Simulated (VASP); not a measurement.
# Gap of NiWO4, level by level, part 6 of 7

Wanted: bands and gap of NiWO4 from one functional after another. The start is a cell from a database of measured crystal structures.

VASP 6.6.1, plane waves and PAW; the level of theory is named at each step.

Still holding for the runs below: The magnetic state follows from one typed start and may not be the lowest.

So far, least gap on mesh and path (eV): step 2 (bands, level LDA, k 3×3×3) 0.0978; step 5 (bands, level TB-mBJ, k 3×3×3) 2.84; step 6 (bands, level LAK, k 3×3×3) 1.77; step 7 (bands, level SCAN, k 3×3×3) 1.65; step 9 (bands, level HSE06, k 3×3×3) 3.17.

## 10. Bands with PBEsol + SOC

This step: PBEsol, spin-orbit coupling, spin-polarised from a ferromagnetic start; plane waves and PAW (Ni, W, O) (VASP 6.6.1).

Spin-orbit coupling needs spinors and the noncollinear program, where each band holds one electron.

Input file INCAR:

```
SYSTEM = NiWO4
PREC = Accurate
ENCUT = 520
EDIFF = 1E-06
NELM = 100
ISMEAR = 0
SIGMA = 0.02
LREAL = .FALSE.
ALGO = Normal
GGA = PS
LNONCOLLINEAR = .TRUE.
MAGMOM = 0 0 1 0 0 1 0 0 0 0 0 0 0 0 0 0 0 0 0 0 0 0 0 0 0 0 0 0 0 0 0 0 0 0 0 0
NBANDS = 104
GGA_COMPAT = .FALSE.
LASPH = .TRUE.
LSORBIT = .TRUE.
LORBMOM = .TRUE.
ISYM = -1
LMAXMIX = 4
LORBIT = 11
LWAVE = .FALSE.
LCHARG = .FALSE.
KPAR = 8
```

Input file POSCAR:

```
NiWO4
1.0
    4.5992000000      0.0000000000      0.0000000000
    0.0000000000      5.6606000000      0.0000000000
   -0.0025691944      0.0000000000      4.9067993274
Ni W O
2 2 8
Direct
    0.5000000000      0.6616000000      0.2500000000
    0.5000000000      0.3384000000      0.7500000000
    0.0000000000      0.1786000000      0.2500000000
    0.0000000000      0.8214000000      0.7500000000
    0.2241000000      0.1105000000      0.9204000000
    0.7759000000      0.1105000000      0.5796000000
    0.7759000000      0.8895000000      0.0796000000
    0.2241000000      0.8895000000      0.4204000000
    0.2644000000      0.3772000000      0.3953000000
    0.7356000000      0.3772000000      0.1047000000
    0.7356000000      0.6228000000      0.6047000000
    0.2644000000      0.6228000000      0.8953000000
```

Input file KPOINTS:

```
Automatic mesh
0
Gamma
5 4 5
0 0 0
```

Input file KPOINTS_OPT:

```
Line mode
12
Line-mode
Reciprocal
  0.00000000   0.00000000   0.00000000 GAMMA
  0.00000000   0.00000000   0.50000000 Y

  0.00000000   0.00000000   0.50000000 Y
 -0.49975475   0.00000000   0.50027917 H

 -0.49975475   0.00000000   0.50027917 H
 -0.50000000   0.00000000   0.50000000 C

 -0.50000000   0.00000000   0.50000000 C
 -0.50000000   0.50000000   0.50000000 E

 -0.50000000   0.50000000   0.50000000 E
 -0.50024525   0.50000000   0.49972083 M1

 -0.50024525   0.50000000   0.49972083 M1
 -0.50000000   0.50000000   0.00000000 A

 -0.50000000   0.50000000   0.00000000 A
 -0.50000000   0.00000000   0.00000000 X

 -0.50000000   0.00000000   0.00000000 X
 -0.50024525   0.00000000   0.49972083 H1

 -0.49975475   0.50000000   0.50027917 M
  0.00000000   0.50000000   0.50000000 D

  0.00000000   0.50000000   0.50000000 D
  0.00000000   0.50000000   0.00000000 Z

  0.00000000   0.00000000   0.50000000 Y
  0.00000000   0.50000000   0.50000000 D
```

Potentials, in the order of the species: Ni, W and O (PBE family, release 64).

Launch:

```bash
mpirun -np 8 vasp_ncl
```

The log of the run:

```text
[banner, memory and clock lines left out]
running    8 mpi-ranks, on    1 nodes
[...]
[... a notice as in an earlier step ...]

 [... a notice as in an earlier step ...]

 LDA part: xc-table for (Slater+PW92), standard interpolation
 POSCAR, INCAR and KPOINTS ok, starting setup
[...]
entering main loop
       N       E                     dE             d eps       ncg     rms          rms(c)
DAV:   1     0.963372191221E+03    0.96337E+03   -0.36533E+04 20800   0.168E+03
DAV:   2     0.499708286948E+02   -0.91340E+03   -0.83727E+03 21872   0.487E+02
DAV:   3    -0.112117039287E+03   -0.16209E+03   -0.15293E+03 23848   0.209E+02
DAV:   4    -0.122202761842E+03   -0.10086E+02   -0.97799E+01 24352   0.555E+01
[...]
DAV:  27    -0.101740065725E+03    0.35966E-06   -0.25623E-05 21928   0.307E-02    0.333E-03
DAV:  28    -0.101740065147E+03    0.57830E-06   -0.11820E-05 22048   0.212E-02    0.298E-03
DAV:  29    -0.101740064845E+03    0.30136E-06   -0.24233E-06 18616   0.944E-03
   1 F= -.10174006E+03 E0= -.10174006E+03  d E =-.110344E-29  mag=     0.0229     0.0019     3.9867
 Start KPOINTS_OPT (optional k-point list driver)
k-point batch [1-100\132]
       N       E                     dE             ncg
DAV:   1     0.817147619700E+05   -0.11409E+06    20800
DAV:   2    -0.215757383776E+04   -0.83872E+05    21896
DAV:   3    -0.167209744362E+05   -0.14563E+05    22656
DAV:   4    -0.177901849141E+05   -0.10692E+04    23848
[...]
DAV:   9    -0.178302358650E+05   -0.12131E-04    19184
DAV:  10    -0.178302358661E+05   -0.10550E-05    15384
DAV:  11    -0.178302358665E+05   -0.43309E-06    13656
k-point batch [101-132\132]
       N       E                     dE             ncg
DAV:   1     0.175099995150E+06   -0.27669E+05     6656
DAV:   2     0.148277706281E+06   -0.26822E+05     7072
DAV:   3     0.143701940469E+06   -0.45758E+04     7296
DAV:   4     0.143379441717E+06   -0.32250E+03     7528
[...]
DAV:   8     0.143367548030E+06   -0.12111E-03     7928
DAV:   9     0.143367548026E+06   -0.34148E-05     6104
DAV:  10     0.143367548026E+06   -0.32361E-06     4832
```

Wall time 11 min (8 MPI ranks of Intel Xeon 6975P-C (Granite Rapids), shared host); peak memory 23 GiB.

Parts of OUTCAR (step 10):

```text
  Total       -2.9913150     -1.8034314     -4.0536708     -0.0000080     -0.0000019      2.9286866
  in kB      -37.5171355    -22.6186739    -50.8412237     -0.0001001     -0.0000236     36.7316484
  external PRESSURE =     -36.9923444 kB  Pullay stress =       0.0000000 kB

 POSITION                                       TOTAL-FORCE (eV/Angst)
 -----------------------------------------------------------------------------------
      2.29896      3.74505      1.22670         0.000001     -0.397611     -0.000002
      2.29767      1.91555      3.68010         0.000001      0.397610     -0.000003
     -0.00064      1.01098      1.22670        -0.000001     -1.057853      0.000001
     -0.00193      4.64962      3.68010        -0.000001      1.057854     -0.000002
      1.02832      0.62550      4.51622        -0.521195     -0.006804      0.595302
      3.56703      0.62550      2.84398         0.521193     -0.006803     -0.595300
      3.56831      5.03510      0.39058         0.521192      0.006803     -0.595299
      1.02960      5.03510      2.06282        -0.521193      0.006803      0.595299
      1.21501      2.13518      1.93966         0.307752      0.423490      0.489743
      3.38290      2.13518      0.51374        -0.307751      0.423487     -0.489741
      3.38162      3.52542      2.96714        -0.307750     -0.423487     -0.489741
      1.21373      3.52542      4.39306         0.307753     -0.423490      0.489743
 -----------------------------------------------------------------------------------
    total drift:                               -0.000001     -0.000004     -0.000000

  FREE ENERGIE OF THE ION-ELECTRON SYSTEM (eV)
  ---------------------------------------------------
[...]
1        0.000   0.000   0.009   0.009
    2        0.000   0.000   0.009   0.009
    3        0.000   0.000   0.000   0.001
    4        0.000   0.000   0.000   0.001
    5       -0.000  -0.001   0.000  -0.001
    6       -0.000  -0.001   0.000  -0.001
    7       -0.000  -0.001   0.000  -0.001
    8       -0.000  -0.001   0.000  -0.001
    9        0.000   0.001   0.000   0.001
   10        0.000   0.001   0.000   0.001
   11        0.000   0.001   0.000   0.001
   12        0.000   0.001   0.000   0.001
--------------------------------------------------
tot          0.000   0.003   0.019   0.023

 magnetization (y)
# of ion       s       p       d       tot
------------------------------------------
    1       -0.000  -0.000   0.001   0.001
    2        0.000   0.000   0.000   0.000
    3        0.000   0.000   0.000   0.000
    4        0.000   0.000   0.000   0.000
    5       -0.000  -0.001   0.000  -0.001
    6        0.000   0.001   0.000   0.001
    7       -0.000  -0.001   0.000  -0.001
    8        0.000   0.001   0.000   0.001
    9        0.000   0.001   0.000   0.001
   10       -0.000  -0.001   0.000  -0.001
   11        0.000   0.001   0.000   0.001
   12       -0.000  -0.001   0.000  -0.001
--------------------------------------------------
tot          0.000   0.000   0.002   0.002

 magnetization (z)
# of ion       s       p       d       tot
------------------------------------------
    1        0.002   0.004   1.513   1.519
    2        0.002   0.004   1.513   1.519
    3        0.005   0.010   0.076   0.091
    4        0.005   0.010   0.076   0.091
    5        0.007   0.063   0.000   0.070
    6        0.007   0.063   0.000   0.070
    7        0.007   0.063   0.000   0.070
    8        0.007   0.063   0.000   0.070
    9        0.011   0.087   0.000   0.098
   10        0.011   0.087   0.000   0.098
   11        0.011   0.087   0.000   0.098
   12        0.011   0.087   0.000   0.098
--------------------------------------------------
tot          0.085   0.628   3.180   3.893

[... 1 part as in an earlier step ...]

[... 2 further parts left out ...]
[key lines of the parts left out:]
E-fermi :   4.3695
```

At this level the cell is under a tension of 3.7 GPa, so at these settings it is away from equilibrium.

The electronic bands at the labelled points (eV, zero at the valence-band top; v1 is the highest filled band, c1 the lowest empty one):

| point | v4 | v3 | v2 | v1 | c1 | c2 | c3 | c4 |
| --- | --- | --- | --- | --- | --- | --- | --- | --- |
| Γ | -0.52 | -0.48 | -0.32 | -0.19 | 0.30 | 0.68 | 1.10 | 1.64 |
| 0.45 of the way | -0.52 | -0.39 | -0.36 | -0.18 | 0.61 | 0.76 | 1.25 | 1.57 |
| Y | -0.30 | -0.30 | -0.26 | -0.26 | 0.95 | 0.95 | 1.39 | 1.39 |
| 0.45 of the way | -0.52 | -0.32 | -0.29 | -0.18 | 0.65 | 1.14 | 1.23 | 1.51 |
| H | -0.42 | -0.42 | -0.24 | -0.24 | 0.71 | 0.71 | 1.36 | 1.36 |
| 0.45 of the way | -0.42 | -0.42 | -0.24 | -0.24 | 0.71 | 0.71 | 1.36 | 1.36 |
| C | -0.42 | -0.42 | -0.24 | -0.24 | 0.71 | 0.71 | 1.36 | 1.36 |
| 0.45 of the way | -0.48 | -0.48 | -0.22 | -0.22 | 0.66 | 0.66 | 1.22 | 1.22 |
| E | -0.50 | -0.50 | -0.21 | -0.21 | 0.67 | 0.67 | 0.95 | 0.95 |
| 0.47 of the way | -0.50 | -0.50 | -0.21 | -0.21 | 0.67 | 0.67 | 0.95 | 0.95 |
| M1 | -0.50 | -0.50 | -0.21 | -0.21 | 0.67 | 0.67 | 0.95 | 0.95 |
| 0.45 of the way | -0.53 | -0.47 | -0.28 | -0.11 | 0.58 | 0.76 | 1.01 | 1.12 |
| A | -0.59 | -0.52 | -0.33 | 0.00 | 0.58 | 0.65 | 1.09 | 1.15 |
| 0.55 of the way | -0.51 | -0.47 | -0.33 | -0.12 | 0.74 | 0.99 | 1.07 | 1.13 |
| X | -0.48 | -0.30 | -0.28 | -0.21 | 0.91 | 0.97 | 1.03 | 1.36 |
| 0.45 of the way | -0.47 | -0.32 | -0.25 | -0.20 | 0.75 | 0.92 | 1.00 | 1.56 |
| H1 | -0.42 | -0.42 | -0.24 | -0.24 | 0.71 | 0.71 | 1.36 | 1.36 |
| jump to M | -0.50 | -0.50 | -0.21 | -0.21 | 0.67 | 0.67 | 0.95 | 0.95 |
| 0.55 of the way | -0.36 | -0.31 | -0.24 | -0.22 | 0.87 | 0.98 | 1.36 | 1.48 |
| D | -0.40 | -0.40 | -0.30 | -0.30 | 1.39 | 1.39 | 1.43 | 1.43 |
| 0.45 of the way | -0.45 | -0.38 | -0.27 | -0.24 | 1.06 | 1.29 | 1.33 | 1.44 |
| Z | -0.47 | -0.35 | -0.27 | -0.09 | 0.95 | 0.97 | 1.24 | 1.37 |
| jump to Y | -0.30 | -0.30 | -0.26 | -0.26 | 0.95 | 0.95 | 1.39 | 1.39 |
| 0.45 of the way | -0.30 | -0.30 | -0.21 | -0.21 | 1.02 | 1.02 | 1.52 | 1.52 |
| D | -0.40 | -0.40 | -0.30 | -0.30 | 1.39 | 1.39 | 1.43 | 1.43 |

Of the projections kept (Ni, W, O), the largest for each band there; the rest of the weight can lie on other orbitals:

| point | v4 | v3 | v2 | v1 | c1 | c2 | c3 | c4 |
| --- | --- | --- | --- | --- | --- | --- | --- | --- |
| Γ | Ni 0.82 | Ni 0.85 | Ni 0.80 | Ni 0.56 | Ni 0.62 | Ni 0.72 | Ni 0.81 | Ni 0.75 |
| Y | Ni 0.79 | Ni 0.79 | Ni 0.53 | Ni 0.53 | Ni 0.78 | Ni 0.78 | Ni 0.62 | Ni 0.62 |
| H | Ni 0.57 | Ni 0.57 | Ni 0.76 | Ni 0.76 | Ni 0.60 | Ni 0.60 | Ni 0.66 | Ni 0.66 |
| C | Ni 0.57 | Ni 0.57 | Ni 0.76 | Ni 0.76 | Ni 0.60 | Ni 0.60 | Ni 0.66 | Ni 0.66 |
| E | Ni 0.87 | Ni 0.87 | Ni 0.78 | Ni 0.78 | Ni 0.63 | Ni 0.63 | Ni 0.70 | Ni 0.70 |
| M1 | Ni 0.87 | Ni 0.87 | Ni 0.78 | Ni 0.78 | Ni 0.63 | Ni 0.63 | Ni 0.70 | Ni 0.70 |

The gap is 0.30 eV, indirect, from A to Γ. That is the gap of PBEsol again, on another mesh; this run took 7.3 times the core time.

## 11. Bands with TB-mBJ + SOC

This step: TB-mBJ, spin-orbit coupling, spin-polarised from a ferromagnetic start; plane waves and PAW (Ni, W, O) (VASP 6.6.1).

INCAR, as its differences from that of step 10:

```diff
@@ -4,3 +4,3 @@
 EDIFF = 1E-06
-NELM = 100
+NELM = 150
 ISMEAR = 0
@@ -9,3 +9,4 @@
 ALGO = Normal
-GGA = PS
+METAGGA = MBJ
+LASPH = .TRUE.
 LNONCOLLINEAR = .TRUE.
@@ -14,3 +15,2 @@
 GGA_COMPAT = .FALSE.
-LASPH = .TRUE.
 LSORBIT = .TRUE.
```

POSCAR is that of step 10.

KPOINTS is that of step 10.

KPOINTS_OPT is that of step 10.

Launch:

```bash
mpirun -np 8 vasp_ncl
```

The log of the run:

```text
[banner, memory and clock lines left out]
running    8 mpi-ranks, on    1 nodes
[...]
[... a notice as in an earlier step ...]

 [... a notice as in an earlier step ...]

 LDA part: xc-table for (None), standard interpolation
 POSCAR, INCAR and KPOINTS ok, starting setup
[...]
entering main loop
       N       E                     dE             d eps       ncg     rms          rms(c)
DAV:   1     0.294463968310E+04    0.29446E+04   -0.36065E+04 20800   0.166E+03
DAV:   2     0.200266156937E+04   -0.94198E+03   -0.85956E+03 21760   0.485E+02
DAV:   3     0.183648029809E+04   -0.16618E+03   -0.15786E+03 23368   0.214E+02
DAV:   4     0.182550583414E+04   -0.10974E+02   -0.10160E+02 25536   0.563E+01
[...]
DAV:   8     0.185150254836E+04    0.19629E+02   -0.12458E+02 30312   0.159E+02    0.248E+01
DAV:   9     0.185993520697E+04    0.84327E+01   -0.31564E+01 29904   0.447E+01    0.130E+01
DAV:  10     0.186708173215E+04    0.71465E+01   -0.98963E+00 27624   0.308E+01    0.633E+00
[... 95 further cycles ...]
[...]
DAV: 114     0.187872019241E+04    0.10457E-05   -0.97851E-09 10544   0.811E-04    0.359E-03
DAV: 115     0.187872019262E+04    0.20800E-06   -0.27351E-09 10544   0.476E-04
   1 F= 0.18787202E+04 E0= 0.18787202E+04  d E =-.135470E-11  mag=    -0.0440     0.0001     3.9958
 Start KPOINTS_OPT (optional k-point list driver)
k-point batch [1-100\132]
       N       E                     dE             ncg
DAV:   1     0.945608318151E+05   -0.10124E+06    20800
DAV:   2     0.506485569212E+04   -0.89496E+05    22304
DAV:   3    -0.961525314285E+04   -0.14680E+05    22896
DAV:   4    -0.104835325528E+05   -0.86828E+03    23248
[...]
DAV:   9    -0.105074779993E+05   -0.66055E-04    25496
DAV:  10    -0.105074780024E+05   -0.31165E-05    16088
DAV:  11    -0.105074780032E+05   -0.81833E-06    12960
k-point batch [101-132\132]
       N       E                     dE             ncg
DAV:   1     0.179198639176E+06   -0.23571E+05     6656
DAV:   2     0.150630603499E+06   -0.28568E+05     7144
DAV:   3     0.145998419124E+06   -0.46322E+04     7352
DAV:   4     0.145730744348E+06   -0.26767E+03     7472
[...]
DAV:   9     0.145723435474E+06   -0.23876E-04     8336
DAV:  10     0.145723435473E+06   -0.11323E-05     5272
DAV:  11     0.145723435473E+06   -0.25774E-06     4208
```

Elapsed: 41 min, on 8 MPI ranks; peak memory 24 GiB.

(Part 6 of 7 ends here.)

[Lines on the potential files, build, host, timing and source positions are cut from VASP's logs without a mark.]

[Logs are printed without paths, hosts, clocks, repeated set-up lines and the standing remarks that a program may print on its own settings, such as how far it seeks lower states.]

[Hosts, paths, dates, database ids (printed as entryN), source tags and the programs' standing remarks are cut or masked in the printed files.]

[A measured line is paired with the nearest computed mode of its activity, which favours agreement.]

[In band tables of VASP the shares of atoms and orbitals are scaled to a sum of 1 inside the atoms' spheres.]
